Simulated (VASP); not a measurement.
# TlSn (P4/mmm) in VASP: further runs

The runs below take TlSn through single point, with r2SCAN.

Everything below comes from runs of VASP 6.6.1. Logs are shortened: lines on timing, memory, paths and dates and some standing lists are left out, and cuts for length are marked.

## (1) The cell of the first run

The structure is tetragonal, space group P4/mmm (No. 123). Conventional cell: a = 3.261 Å, b = 3.261 Å, c = 5.454 Å, α = 90.00°, β = 90.00°, γ = 90.00°. Within 4.3 Å of Tl (site symmetry 4/mmm) lie 4 Tl at 3.26 Å and 8 Sn at 3.57 Å. Sn (site symmetry 4/mmm) has 4 Sn at 3.26 Å and 8 Tl at 3.57 Å within 4.3 Å.

## (2) Single point, r2SCAN

The input, POSCAR:

```
TlSn
1.0
    3.2606920100      0.0000000000      0.0000000000
    0.0000000000      3.2606920100      0.0000000000
    0.0000000000      0.0000000000      5.4541055804
Tl Sn
1 1
Direct
    0.0000000000      0.0000000000      0.0000000000
    0.5000000000      0.5000000000      0.5000000000
```

The input, INCAR.step1:

```
PREC = Accurate
ENCUT = 520
ISMEAR = -1
SIGMA = 0.1
LREAL = F
LASPH = T
NELM = 100
NBANDS = 20
GGA = PE
ALGO = Normal
EDIFF = 1E-4
LWAVE = T
LCHARG = F
```

The input, INCAR.step2:

```
PREC = Accurate
ENCUT = 520
EDIFF = 1E-6
ISMEAR = -1
SIGMA = 0.1
LREAL = F
LASPH = T
NELM = 100
ALGO = Normal
ISIF = 2
LWAVE = F
LCHARG = T
METAGGA = R2SCAN
LMIXTAU = T
LELF = T
LVHAR = T
NBANDS = 20
ISTART = 1
```

The input, KPOINTS:

```
Automatic mesh
0
Gamma
  12 12 10
```

Potentials or basis: VASP PAW PBE potentials, release 64 (Tl_d, Sn_d).

The run is started by

```
> cat potpaw_PBE.64/Tl_d/POTCAR potpaw_PBE.64/Sn_d/POTCAR > POTCAR
> cp INCAR.step1 INCAR
> mpirun -np 1 vasp_std > vasp.out
> cp INCAR.step2 INCAR
> mpirun -np 1 vasp_std > vasp.out
```

OUTCAR:

```text
PREC = Accurate
   ENCUT = 520
   EDIFF = 1E-6
   ISMEAR = -1
   LREAL = F
   LASPH = T
   NELM = 100
   ISIF = 2
   METAGGA = R2SCAN
   ISTART = 1

 ion  position               nearest neighbor table
   1  0.000  0.000  0.000-   2 3.57   2 3.57   2 3.57   2 3.57   2 3.57   2 3.57   2 3.57   2 3.57

   2  0.500  0.500  0.500-   1 3.57   1 3.57   1 3.57   1 3.57   1 3.57   1 3.57   1 3.57   1 3.57

  LATTYP: Found a simple tetragonal cell.
 ALAT       =     3.2606920100
 C/A-ratio  =     1.6726834560

  Lattice vectors:

 A1 = (   3.2606920100,   0.0000000000,   0.0000000000)
 A2 = (   0.0000000000,   3.2606920100,   0.0000000000)
 A3 = (   0.0000000000,   0.0000000000,   5.4541055804)

Analysis of symmetry for initial positions (statically):
=====================================================================
 Subroutine PRICEL returns:
 Original cell was already a primitive cell.

 Routine SETGRP: Setting up the symmetry group for a
 simple tetragonal supercell.

 Subroutine GETGRP returns: Found 16 space group operations
 (whereof 16 operations were pure point group operations)
 out of a pool of 16 trial point group operations.

The static configuration has the point symmetry D_4h.

Analysis of symmetry for dynamics (positions and initial velocities):
=====================================================================
 Subroutine PRICEL returns:
 Original cell was already a primitive cell.

 Routine SETGRP: Setting up the symmetry group for a
 simple tetragonal supercell.

 Subroutine GETGRP returns: Found 16 space group operations
 (whereof 16 operations were pure point group operations)
 out of a pool of 16 trial point group operations.

The dynamic configuration has the point symmetry D_4h.

 Subroutine INISYM returns: Found 16 space group operations
 (whereof 16 operations are pure point group operations),
 and found     1 'primitive' translations

----------------------------------------------------------------------------------------

                                     Primitive cell

  volume of cell :      57.9887

  direct lattice vectors                    reciprocal lattice vectors
     3.260692010  0.000000000  0.000000000     0.306683366  0.000000000  0.000000000
     0.000000000  3.260692010  0.000000000     0.000000000  0.306683366  0.000000000
     0.000000000  0.000000000  5.454105580     0.000000000  0.000000000  0.183348119

  length of vectors
     3.260692010  3.260692010  5.454105580     0.306683366  0.306683366  0.183348119

  position of ions in fractional coordinates (direct lattice)
     0.000000000  0.000000000  0.000000000
     0.500000000  0.500000000  0.500000000

  ion indices of the primitive-cell ions
   primitive index   ion index
                 1           1
                 2           2

----------------------------------------------------------------------------------------

 KPOINTS: Automatic mesh

Automatic generation of k-mesh.
 Grid dimensions read from file:
 generate k-points for:   12   12   10

 Generating k-lattice:

  Cartesian coordinates                     Fractional coordinates (reciprocal lattice)
     0.025556947  0.000000000  0.000000000     0.083333333  0.000000000  0.000000000
     0.000000000  0.025556947  0.000000000     0.000000000  0.083333333  0.000000000
     0.000000000  0.000000000  0.018334812     0.000000000  0.000000000  0.100000000

  Length of vectors
     0.025556947  0.025556947  0.018334812

  Shift w.r.t. Gamma in fractional coordinates (k-lattice)
     0.000000000  0.000000000  0.000000000

 Subroutine IBZKPT returns following result:
 ===========================================

 Found    168 irreducible k-points:

 Following reciprocal coordinates:
            Coordinates               Weight
  0.000000  0.000000  0.000000      1.000000
  0.083333  0.000000  0.000000      4.000000
  0.166667  0.000000  0.000000      4.000000
  0.250000  0.000000  0.000000      4.000000
  0.333333  0.000000  0.000000      4.000000
  0.416667  0.000000  0.000000      4.000000
[... 16 lines left out ...]
  0.333333  0.333333  0.000000      4.000000
  0.416667  0.333333  0.000000      8.000000
 [... further k-points ...]
   k-points           NKPTS =    168   k-points in BZ     NKDIM =    168   number of bands    NBANDS=     20
   number of dos      NEDOS =    301   number of ions     NIONS =      2
   total plane-waves  NPLWV =  24192
   dimension x,y,z NGX =    24 NGY =   24 NGZ =   42
   dimension x,y,z NGXF=    48 NGYF=   48 NGZF=   84
   ions per type =               1   1
   NGX,Y,Z   is equivalent  to a cutoff of  12.24, 12.24, 12.80 a.u.
   NGXF,Y,Z  is equivalent  to a cutoff of  24.47, 24.47, 25.60 a.u.
 SYSTEM =  unknown system
   PREC   = accura    normal or accurate (medium, high low for compatibility)
   ISTART =      1    job   : 0-new  1-cont  2-samecut
   ICHARG =      0    charge: 1-file 2-atom 10-const
   ISPIN  =      1    spin polarized calculation?
   LNONCOLLINEAR =      F non collinear calculations
   LSORBIT =      F    spin-orbit coupling
   LASPH  =      T    aspherical Exc in radial PAW
   ENCUT  =  520.0 eV  38.22 Ry    6.18 a.u.   6.06  6.06 10.14*2*pi/ulx,y,z
   NELM   =    100;   NELMIN=  2; NELMDL=  0     # of ELM steps
   EDIFF  = 0.1E-05   stopping-criterion for ELM
   LREAL  =      F    real-space projection
   EDIFFG = 0.1E-04   stopping-criterion for IOM
   NSW    =      0    number of steps for IOM
   IBRION =     -1    ionic relax: 0-MD 1-quasi-New 2-CG
   NFREE  =      0    steps in history (QN), initial steepest desc. (CG)
   ISIF   =      2    stress and relaxation
   ISYM   =      2    0-nonsym 1-usesym 2-fastsym
   POTIM  = 0.5000    time-step for ionic-motion
   TEBEG  =    0.0;   TEEND  =   0.0 temperature during run
   PSTRESS=    0.0 pullay stress
   NELECT =      27.0000    total number of electrons
   NUPDOWN=      -1.0000    fix difference up-down
   EMIN   =  10.00;   EMAX   =-10.00  energy-range for DOS
   EFERMI =   0.00;   METHOD = LEGACY
   ISMEAR =    -1;   SIGMA  =   0.10  broadening in eV -4-tet -1-fermi 0-gaus
   EFERMI_NEDOS =   21; number of points for ismear=-14 and -15
   IALGO  =     38    algorithm
   IMIX   =      4    mixing-type and parameters
     AMIX     =   0.40;   BMIX     =  1.00
     AMIX_MAG =   1.60;   BMIX_MAG =  1.00
  volume/ion in A,a.u.               =      28.99       195.66
  Fermi-wavevector in a.u.,A,eV,Ry     =   1.268864  2.397805 21.905593  1.610016
  Thomas-Fermi vector in A             =   2.401936
   LORBIT       =      0    0 simple, 1 ext, 2 COOP (PROOUT), +10 PAW based schemes
   METAGGA = R2SCAN    functional components
   LHFCALC =     F    Hartree Fock is set to
   AEXX    =    0.0000 exact exchange contribution
   IVDW    =     0    specifies the selected vdW correction
   LEPSILON=     F    determine dielectric tensor
   LRPA    =     F    only Hartree local field effects (RPA)
 non-spin polarized calculation
  energy-cutoff  :      520.00
  volume of cell :       57.99
 maximum number of plane-waves:      1584
   NGX = 13   NGY = 13   NGZ = 21

 number of electron      26.9999995 magnetization

 Free energy of the ion-electron system (eV)
  ---------------------------------------------------
  ext. energy  EPLUGINS =         0.00000000
  ---------------------------------------------------
  free energy    TOTEN  =       -77.67824992 eV

  energy without entropy =      -77.64477343  energy(sigma->0) =      -77.66151168

 E-fermi :   6.8136     XC(G=0): -10.8102

 val. band max:        6.8107618957   @ k =   0.2500   0.2500   0.1000
 cond. band min:       6.8291202343   @ k =   0.4167   0.1667   0.1000
 fundamental gap:      0.0183583385
 Fermi energy:         6.8136177140

 k-point     1 :       0.0000    0.0000    0.0000
  band No.  band energies     occupation
      1     -15.4284      2.00000
      2     -15.3546      2.00000
      3     -15.2489      2.00000
      4     -15.2489      2.00000
      5     -15.1901      2.00000
      6      -5.7126      2.00000
[... 12 lines left out ...]
     19      16.2129      0.00000
     20      16.2129      0.00000

 k-point     2 :       0.0833    0.0000    0.0000
  band No.  band energies     occupation
      1     -15.4187      2.00000
      2     -15.3498      2.00000
      3     -15.2540      2.00000
      4     -15.2485      2.00000
      5     -15.1943      2.00000
      6      -5.6831      2.00000
[... 12 lines left out ...]
     19      16.3300      0.00000
     20      16.5349      0.00000

 k-point     3 :       0.1667    0.0000    0.0000
  band No.  band energies     occupation
      1     -15.3984      2.00000
      2     -15.3307      2.00000
      3     -15.2678      2.00000
      4     -15.2473      2.00000
      5     -15.2057      2.00000
      6      -5.6197      2.00000
[... 12 lines left out ...]
     19      16.6486      0.00000
     20      18.1249      0.00000

 k-point     4 :       0.2500    0.0000    0.0000
  band No.  band energies     occupation
      1     -15.3837      2.00000
      2     -15.2914      2.00000
      3     -15.2866      2.00000
      4     -15.2456      2.00000
      5     -15.2211      2.00000
      6      -5.5646      2.00000
[... 12 lines left out ...]
     19      17.0409      0.00000
     20      18.7220      0.00000

 k-point     5 :       0.3333    0.0000    0.0000
  band No.  band energies     occupation
      1     -15.3763      2.00000
      2     -15.3052      2.00000
      3     -15.2447      2.00000
      4     -15.2440      2.00000
      5     -15.2365      2.00000
      6      -5.5290      2.00000
[... 12 lines left out ...]
     19      17.1959      0.00000
     20      19.6741      0.00000
[... 353 lines left out ...]
      6      -5.2914      2.00000
[... 12 lines left out ...]
     19      15.3131      0.00000
     20      15.9867      0.00000

 k-point    22 :       0.5000    0.2500    0.0000
  band No.  band energies     occupation
      1     -15.3194      2.00000
      2     -15.2929      2.00000
      3     -15.2850      2.00000
      4     -15.2789      2.00000
      5     -15.1706      2.00000
      6      -5.3117      2.00000
[... 12 lines left out ...]
     19      15.7376      0.00000
     20      16.6353      0.00000

 k-point    23 :       0.3333    0.3333    0.0000
  band No.  band energies     occupation
      1     -15.2997      2.00000
      2     -15.2985      2.00000
      3     -15.2944      2.00000
      4     -15.2648      2.00000
      5     -15.1903      2.00000
      6      -5.3243      2.00000
[... 12 lines left out ...]
     19      14.2604      0.00000
     20      14.5429      0.00000

 k-point    24 :       0.4167    0.3333    0.0000
  band No.  band energies     occupation
      1     -15.3124      2.00000
      2     -15.3082      2.00000
      3     -15.2976      2.00000
      4     -15.2574      2.00000
      5     -15.1571      2.00000
      6      -5.3874      2.00000
[... 12 lines left out ...]
     19      13.8992      0.00000
     20      14.7173      0.00000

 [... further k-points ...]

------------------------ aborting loop because EDIFF is reached ----------------------------------------

  FORCE on cell =-STRESS in cart. coord.  units (eV):
  Direction    XX          YY          ZZ          XY          YZ          ZX
  --------------------------------------------------------------------------------------
  -------------------------------------------------------------------------------------
  Total       -0.0111462     -0.0111462     -0.0056340      0.0000000     -0.0000000     -0.0000000
  in kB       -0.3079599     -0.3079599     -0.1556627      0.0000000     -0.0000000     -0.0000000
  external PRESSURE =      -0.2571942 kB  Pullay stress =       0.0000000 kB

 VOLUME and BASIS-vectors are now :
 -----------------------------------------------------------------------------
  energy-cutoff  :      520.00
  volume of cell :       57.99
      direct lattice vectors                 reciprocal lattice vectors
     3.260692010  0.000000000  0.000000000     0.306683366  0.000000000  0.000000000
     0.000000000  3.260692010  0.000000000     0.000000000  0.306683366  0.000000000
     0.000000000  0.000000000  5.454105580     0.000000000  0.000000000  0.183348119

 POSITION                                       TOTAL-FORCE (eV/Angst)
 -----------------------------------------------------------------------------------
      0.00000      0.00000      0.00000         0.000000      0.000000      0.000000
      1.63035      1.63035      2.72705         0.000000      0.000000      0.000000
 -----------------------------------------------------------------------------------
    total drift:                                0.000000      0.000000     -0.000000

  FREE ENERGIE OF THE ION-ELECTRON SYSTEM (eV)
  ---------------------------------------------------
  free  energy   TOTEN  =       -77.6782499209 eV

  energy  without entropy=      -77.6447734346  energy(sigma->0) =      -77.66151168
```

Wall time 4.4 min (1 thread of Intel Xeon Platinum 8259CL at 2.50GHz (Skylake/Cascade Lake), shared host); peak memory 0.32 GiB.

Results:

```
Free energy            : -77.6782 eV
Pressure               : 0.0 GPa
Band gap on the k mesh : zero (an odd number of electrons rules out a gap without spin polarisation)
```

Levels at points of the mesh, in eV from the Fermi level:
| k point | band 10 | band 11 | band 12 | band 13 | band 14 | band 15 | band 16 | band 17 | band 18 | band 19 |
| --- | --- | --- | --- | --- | --- | --- | --- | --- | --- | --- |
| (0.00, 0.00, 0.00) | -11.66 | -10.79 | -5.98 | -3.54 | 4.47 | 4.47 | 8.34 | 8.44 | 8.91 | 9.40 |
| (0.50, 0.00, 0.00) | -11.72 | -7.22 | -6.47 | -1.56 | -0.52 | 0.43 | 1.24 | 7.43 | 9.69 | 10.72 |
| (0.50, 0.50, 0.00) | -11.39 | -3.95 | -3.12 | -2.36 | -2.36 | 2.21 | 2.21 | 2.24 | 4.25 | 5.55 |
| (0.00, 0.00, 0.50) | -11.66 | -9.66 | -8.99 | 1.82 | 2.99 | 5.36 | 5.36 | 7.24 | 7.24 | 8.34 |
| (0.50, 0.00, 0.50) | -11.69 | -6.60 | -5.73 | -4.10 | -3.35 | 4.72 | 5.77 | 7.42 | 9.09 | 9.65 |
| (0.50, 0.50, 0.50) | -11.39 | -3.96 | -2.95 | -1.38 | -1.38 | 0.15 | 0.15 | 1.62 | 1.97 | 10.52 |

Caveat: the PAW data sets were made with another functional, which shifts forces and pressure a little; spin-orbit coupling is left out, which moves the levels of the heavy elements.

## (3) Single point, r2SCAN

POSCAR is that of step 2.

The input, INCAR.step1:

```
  PREC = Accurate
  ENCUT = 520
  ISMEAR = -1
  SIGMA = 0.1
  LREAL = F
  LASPH = T
  NELM = 100
  NBANDS = 20
  GGA = PE
  ALGO = Normal
  EDIFF = 1E-4
  LWAVE = T
  LCHARG = F
```

The input, INCAR.step2:

```
  PREC = Accurate
  ENCUT = 520
  EDIFF = 1E-7
  ISMEAR = -1
  SIGMA = 0.1
  LREAL = F
  LASPH = T
  NELM = 100
  ALGO = Normal
  ISIF = 2
  LWAVE = F
  LCHARG = T
  METAGGA = R2SCAN
  LMIXTAU = T
  LELF = T
  LVHAR = T
  NBANDS = 20
  ISTART = 1
```

The input, KPOINTS:

```
regular mesh
0
Gamma
  12 12 10
```

Potentials or basis: VASP PAW PBE potentials, release 64 (Tl_d, Sn_d).

The run is started by

```
> cat potpaw_PBE.64/Tl_d/POTCAR potpaw_PBE.64/Sn_d/POTCAR > POTCAR
> cp INCAR.step1 INCAR
> mpirun -np 1 vasp_std > vasp.out
> cp INCAR.step2 INCAR
> mpirun -np 1 vasp_std > vasp.out
```

Wall time 12 min (1 thread of AMD EPYC 7R43 (Zen 3), shared host); peak memory 0.28 GiB.

Results (log left out):

```yaml
Free_energy: -77.6783 eV
Pressure: 0.0 GPa
Band_gap_on_the_k_mesh: zero (an odd number of electrons rules out a gap without spin polarisation)
```

Levels at points of the mesh, in eV from the Fermi level:
```tsv
k point	band 11	band 12	band 13	band 14	band 15	band 16	band 17	band 18
(0.00, 0.00, 0.00)	-10.79	-5.98	-3.54	4.47	4.47	8.34	8.44	8.91
(0.50, 0.00, 0.00)	-7.22	-6.47	-1.56	-0.52	0.43	1.24	7.43	9.69
(0.50, 0.50, 0.00)	-3.95	-3.12	-2.36	-2.36	2.21	2.21	2.24	4.25
(0.00, 0.00, 0.50)	-9.66	-8.99	1.82	2.99	5.36	5.36	7.24	7.24
(0.50, 0.00, 0.50)	-6.60	-5.73	-4.10	-3.35	4.72	5.77	7.42	9.09
(0.50, 0.50, 0.50)	-3.96	-2.95	-1.38	-1.38	0.15	0.15	1.62	1.97
```

Caveat: the PAW data sets were made with another functional, which shifts forces and pressure a little; spin-orbit coupling is left out, which moves the levels of the heavy elements.
